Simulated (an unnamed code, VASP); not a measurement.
# H4C in two plane-wave programs, part 2 of 3

One calculation is typed for both programs; each brings its own data sets. How far apart do they land? The cell is taken from a series of runs on this material, whose earlier steps may have relaxed, scaled, displaced or heated it; both programs get it as it stands.

VASP 6.6.1 and the unnamed code.

So far: Set-up; VASP: zone-centre phonons, LDA.

## (2) VASP: zone-centre phonons, LDA (continued)

Level of this step: LDA; plane waves and PAW (H, C) (VASP).

OUTCAR, selected parts (step 2):

```text
ion  position               nearest neighbor table
   1  0.000  0.000  0.704-   5 1.10
   2  0.704  0.000  0.000-   5 1.10
   3  0.000  0.704  0.000-   5 1.10
   4  0.296  0.296  0.296-   5 1.10
   5  0.000  0.000  0.000-   1 1.10   2 1.10   3 1.10   4 1.10

  LATTYP: Found a body centered cubic cell.
 ALAT       =     4.2940582684

 Subroutine GETGRP returns: Found 24 space group operations
 (whereof 24 operations were pure point group operations)

The static configuration has the point symmetry T_d .

 Found     29 irreducible k-points:

   k-points           NKPTS =     29   k-points in BZ     NKDIM =     29   number of bands    NBANDS=     10

   dimension x,y,z NGX =    30 NGY =   30 NGZ =   30
   dimension x,y,z NGXF=    60 NGYF=   60 NGZF=   60

   ENCUT  =  600.0 eV  44.10 Ry    6.64 a.u.   7.43  7.43  7.43*2*pi/ulx,y,z

   NELECT =       8.0000    total number of electrons

 k-points in reciprocal lattice and weights: Automatic mesh
   0.00000000  0.00000000  0.00000000       0.002
   0.12500000  0.00000000  0.00000000       0.023
   0.25000000  0.00000000  0.00000000       0.023
   0.37500000  0.00000000  0.00000000       0.023
   0.50000000  0.00000000  0.00000000       0.012
   0.12500000  0.12500000  0.00000000       0.047
   0.25000000  0.12500000 -0.00000000       0.094
   0.37500000  0.12500000  0.00000000       0.094
   0.25000000  0.25000000  0.00000000       0.047
[...]
0.50000000  0.50000000  0.37500000       0.023
   0.50000000  0.50000000  0.50000000       0.002

 average (electrostatic) potential at core
       1 -37.9072       2 -37.9072       3 -37.9072       4 -37.9072       5 -59.0210

  Total       -0.0632453     -0.0632453     -0.0632453      0.0000000     -0.0000000     -0.0000000
  in kB       -2.5595571     -2.5595571     -2.5595571      0.0000000     -0.0000000     -0.0000000
  external PRESSURE =      -2.5595571 kB  Pullay stress =       0.0000000 kB

  energy-cutoff  :      600.00
  volume of cell :       39.59
      direct lattice vectors                 reciprocal lattice vectors
    -2.147029134  2.147029134  2.147029134     0.000000000  0.232879933  0.232879933
     2.147029134 -2.147029134  2.147029134     0.232879933  0.000000000  0.232879933
     2.147029134  2.147029134 -2.147029134     0.232879933  0.232879933  0.000000000

 POSITION                                       TOTAL-FORCE (eV/Angst)
 -----------------------------------------------------------------------------------
[...]
2    -0.04051     0.06207    -0.04051
    3    -0.04051    -0.04051     0.06207
 ion    5
    1    -0.24830     0.00000    -0.00000
    2     0.00000    -0.24830     0.00000
    3    -0.00000    -0.00000    -0.24830

 Eigenvectors and eigenvalues of the dynamical matrix
 ----------------------------------------------------

   1 f  =   91.858043 THz   577.161108 2PiTHz 3064.054509 cm-1   379.894171 meV
             X         Y         Z           dx          dy          dz
      1.511752  1.511752 -1.511752     0.372506    0.378574   -0.389604
     -1.511752  1.511752  1.511752     0.066962   -0.095090   -0.084061
      1.511752 -1.511752  1.511752     0.066962   -0.095090    0.084061
      0.635277  0.635277  0.635277     0.372506    0.378574    0.389604
      0.000000  0.000000  0.000000    -0.253601   -0.163589   -0.000000

   2 f  =   91.858043 THz   577.161108 2PiTHz 3064.054509 cm-1   379.894171 meV
             X         Y         Z           dx          dy          dz
      1.511752  1.511752 -1.511752     0.095090    0.066962   -0.084061
     -1.511752  1.511752  1.511752    -0.378574    0.372506    0.389604
      1.511752 -1.511752  1.511752    -0.378574    0.372506   -0.389604
      0.635277  0.635277  0.635277     0.095090    0.066962    0.084061
      0.000000  0.000000  0.000000     0.163589   -0.253601    0.000000

   3 f  =   91.858043 THz   577.161108 2PiTHz 3064.054509 cm-1   379.894171 meV
             X         Y         Z           dx          dy          dz
      1.511752  1.511752 -1.511752    -0.281831   -0.281831    0.261484
     -1.511752  1.511752  1.511752    -0.281831    0.281831    0.261484
      1.511752 -1.511752  1.511752     0.281831   -0.281831    0.261484
      0.635277  0.635277  0.635277     0.281831    0.281831    0.261484
      0.000000  0.000000  0.000000    -0.000000   -0.000000   -0.301786

   4 f  =   87.716017 THz   551.135990 2PiTHz 2925.891390 cm-1   362.764135 meV
             X         Y         Z           dx          dy          dz
      1.511752  1.511752 -1.511752     0.288675    0.288675   -0.288675
     -1.511752  1.511752  1.511752    -0.288675    0.288675    0.288675
      1.511752 -1.511752  1.511752     0.288675   -0.288675    0.288675
      0.635277  0.635277  0.635277    -0.288675   -0.288675   -0.288675
      0.000000  0.000000  0.000000    -0.000000   -0.000000   -0.000000

   5 f  =   43.173777 THz   271.268841 2PiTHz 1440.122185 cm-1   178.552314 meV
             X         Y         Z           dx          dy          dz
      1.511752  1.511752 -1.511752     0.327489   -0.374845   -0.047356
     -1.511752  1.511752  1.511752    -0.327489   -0.374845    0.047356
      1.511752 -1.511752  1.511752     0.327489    0.374845    0.047356
      0.635277  0.635277  0.635277    -0.327489    0.374845   -0.047356
      0.000000  0.000000  0.000000    -0.000000    0.000000   -0.000000

   6 f  =   43.173777 THz   271.268841 2PiTHz 1440.122185 cm-1   178.552314 meV
             X         Y         Z           dx          dy          dz
      1.511752  1.511752 -1.511752    -0.243758   -0.161735   -0.405492
     -1.511752  1.511752  1.511752     0.243758   -0.161735    0.405492
      1.511752 -1.511752  1.511752    -0.243758    0.161735    0.405492
      0.635277  0.635277  0.635277     0.243758    0.161735   -0.405492
      0.000000  0.000000  0.000000    -0.000000    0.000000   -0.000000

   7 f  =   37.095346 THz   233.076930 2PiTHz 1237.367538 cm-1   153.413953 meV
             X         Y         Z           dx          dy          dz
      1.511752  1.511752 -1.511752     0.264357    0.144779    0.321143
     -1.511752  1.511752  1.511752     0.199238   -0.250105    0.386263
      1.511752 -1.511752  1.511752    -0.221898    0.171031    0.294892
      0.635277  0.635277  0.635277    -0.156779   -0.276357    0.360012
      0.000000  0.000000  0.000000    -0.024483    0.060734   -0.392776

   8 f  =   37.095346 THz   233.076930 2PiTHz 1237.367538 cm-1   153.413953 meV
             X         Y         Z           dx          dy          dz
      1.511752  1.511752 -1.511752     0.119452   -0.330322   -0.292994
     -1.511752  1.511752  1.511752    -0.296974   -0.343214    0.123432
      1.511752 -1.511752  1.511752    -0.237117   -0.403071   -0.220245
      0.635277  0.635277  0.635277     0.179308   -0.270466    0.196180
      0.000000  0.000000  0.000000     0.067849    0.388382    0.055826

   9 f  =   37.095346 THz   233.076930 2PiTHz 1237.367538 cm-1   153.413953 meV
             X         Y         Z           dx          dy          dz
      1.511752  1.511752 -1.511752     0.355255   -0.283348    0.146224
     -1.511752  1.511752  1.511752     0.287177    0.173237    0.214302
      1.511752 -1.511752  1.511752     0.323877    0.136537   -0.273661
      0.635277  0.635277  0.635277     0.391955   -0.246648   -0.205584
      0.000000  0.000000  0.000000    -0.391609    0.063493    0.034229

  10 f  =    5.591770 THz    35.134127 2PiTHz  186.521369 cm-1    23.125692 meV
             X         Y         Z           dx          dy          dz
      1.511752  1.511752 -1.511752     0.278154   -0.493378   -0.215224
     -1.511752  1.511752  1.511752     0.176995    0.493378   -0.316383
      1.511752 -1.511752  1.511752    -0.278154    0.038229    0.316383
      0.635277  0.635277  0.635277    -0.176995   -0.038229    0.215224
      0.000000  0.000000  0.000000    -0.000000   -0.000000   -0.000000

  11 f  =    5.591770 THz    35.134127 2PiTHz  186.521369 cm-1    23.125692 meV
             X         Y         Z           dx          dy          dz
      1.511752  1.511752 -1.511752    -0.340079    0.019312   -0.320767
     -1.511752  1.511752  1.511752    -0.162897   -0.019312   -0.143584
      1.511752 -1.511752  1.511752     0.340079    0.483663    0.143584
      0.635277  0.635277  0.635277     0.162897   -0.483663    0.320767
      0.000000  0.000000  0.000000     0.000000   -0.000000   -0.000000

  12 f  =    5.591770 THz    35.134127 2PiTHz  186.521369 cm-1    23.125692 meV
             X         Y         Z           dx          dy          dz
      1.511752  1.511752 -1.511752    -0.238698   -0.078772   -0.317470
     -1.511752  1.511752  1.511752     0.438335    0.078772    0.359563
      1.511752 -1.511752  1.511752     0.238698   -0.120865   -0.359563
      0.635277  0.635277  0.635277    -0.438335    0.120865    0.317470
      0.000000  0.000000  0.000000    -0.000000   -0.000000    0.000000

  13 f/i=    0.010116 THz     0.063563 2PiTHz    0.337446 cm-1     0.041838 meV
             X         Y         Z           dx          dy          dz
      1.511752  1.511752 -1.511752    -0.236823    0.078595    0.011473
     -1.511752  1.511752  1.511752    -0.236858    0.078705    0.011508
      1.511752 -1.511752  1.511752    -0.236853    0.078700    0.011368
      0.635277  0.635277  0.635277    -0.236818    0.078600    0.011403
      0.000000  0.000000  0.000000    -0.821229    0.272717    0.039660

  14 f/i=    0.010116 THz     0.063563 2PiTHz    0.337446 cm-1     0.041838 meV
             X         Y         Z           dx          dy          dz
      1.511752  1.511752 -1.511752    -0.002761    0.027660   -0.248277
     -1.511752  1.511752  1.511752    -0.002774    0.027551   -0.248265
      1.511752 -1.511752  1.511752    -0.002884    0.027661   -0.248279
      0.635277  0.635277  0.635277    -0.002871    0.027550   -0.248266
      0.000000  0.000000  0.000000    -0.009787    0.095722   -0.860875

  15 f/i=    0.010116 THz     0.063563 2PiTHz    0.337446 cm-1     0.041838 meV
             X         Y         Z           dx          dy          dz
      1.511752  1.511752 -1.511752     0.079474    0.235514    0.025213
     -1.511752  1.511752  1.511752     0.079370    0.235490    0.025317
      1.511752 -1.511752  1.511752     0.079381    0.235478    0.025248
      0.635277  0.635277  0.635277     0.079485    0.235525    0.025352
      0.000000  0.000000  0.000000     0.275412    0.816595    0.087667

 MACROSCOPIC STATIC DIELECTRIC TENSOR IONIC CONTRIBUTION
 ------------------------------------------------------
           0.027337     0.000000    -0.000000
           0.000000     0.027337    -0.000000
           0.000000     0.000000     0.027337
 ------------------------------------------------------

 ELASTIC MODULI CONTR FROM IONIC RELAXATION (kBar)
 Direction    XX          YY          ZZ          XY          YZ          ZX
 --------------------------------------------------------------------------------
 XX       -1013.7578   -491.1201   -491.1201      0.0000     -0.0000      0.0000
 YY        -491.1201  -1013.7578   -491.1201      0.0000      0.0000      0.0000
 ZZ        -491.1201   -491.1201  -1013.7578      0.0000      0.0000      0.0000
 XY          -0.0000     -0.0000     -0.0000   -752.2245      0.0000     -0.0000
 YZ           0.0000      0.0000      0.0000      0.0000   -752.2245     -0.0000
 ZX           0.0000      0.0000      0.0000      0.0000     -0.0000   -752.2245
 --------------------------------------------------------------------------------

 PIEZOELECTRIC TENSOR IONIC CONTR  for field in x, y, z        (C/m^2)
          XX          YY          ZZ          XY          YZ          ZX
  --------------------------------------------------------------------------------
  x    -0.00000    -0.00000    -0.00000    -0.00000     0.04187    -0.00000
  y     0.00000     0.00000     0.00000     0.00000    -0.00000     0.04187
  z    -0.00000    -0.00000     0.00000     0.04187    -0.00000     0.00000
```

(Continued in part 3 of 3.)

[Lines on the potential files, build, host, timing and source positions are cut from VASP's logs without a mark.]

[Logs are printed without paths, hosts, clocks, repeated set-up lines and the standing remarks that a program may print on its own settings, such as how far it seeks lower states.]

[Hosts, paths, dates, database ids (printed as entryN), source tags and the programs' standing remarks are cut or masked in the printed files.]

[VASP runs that did not converge can be left out without a line of their own.]
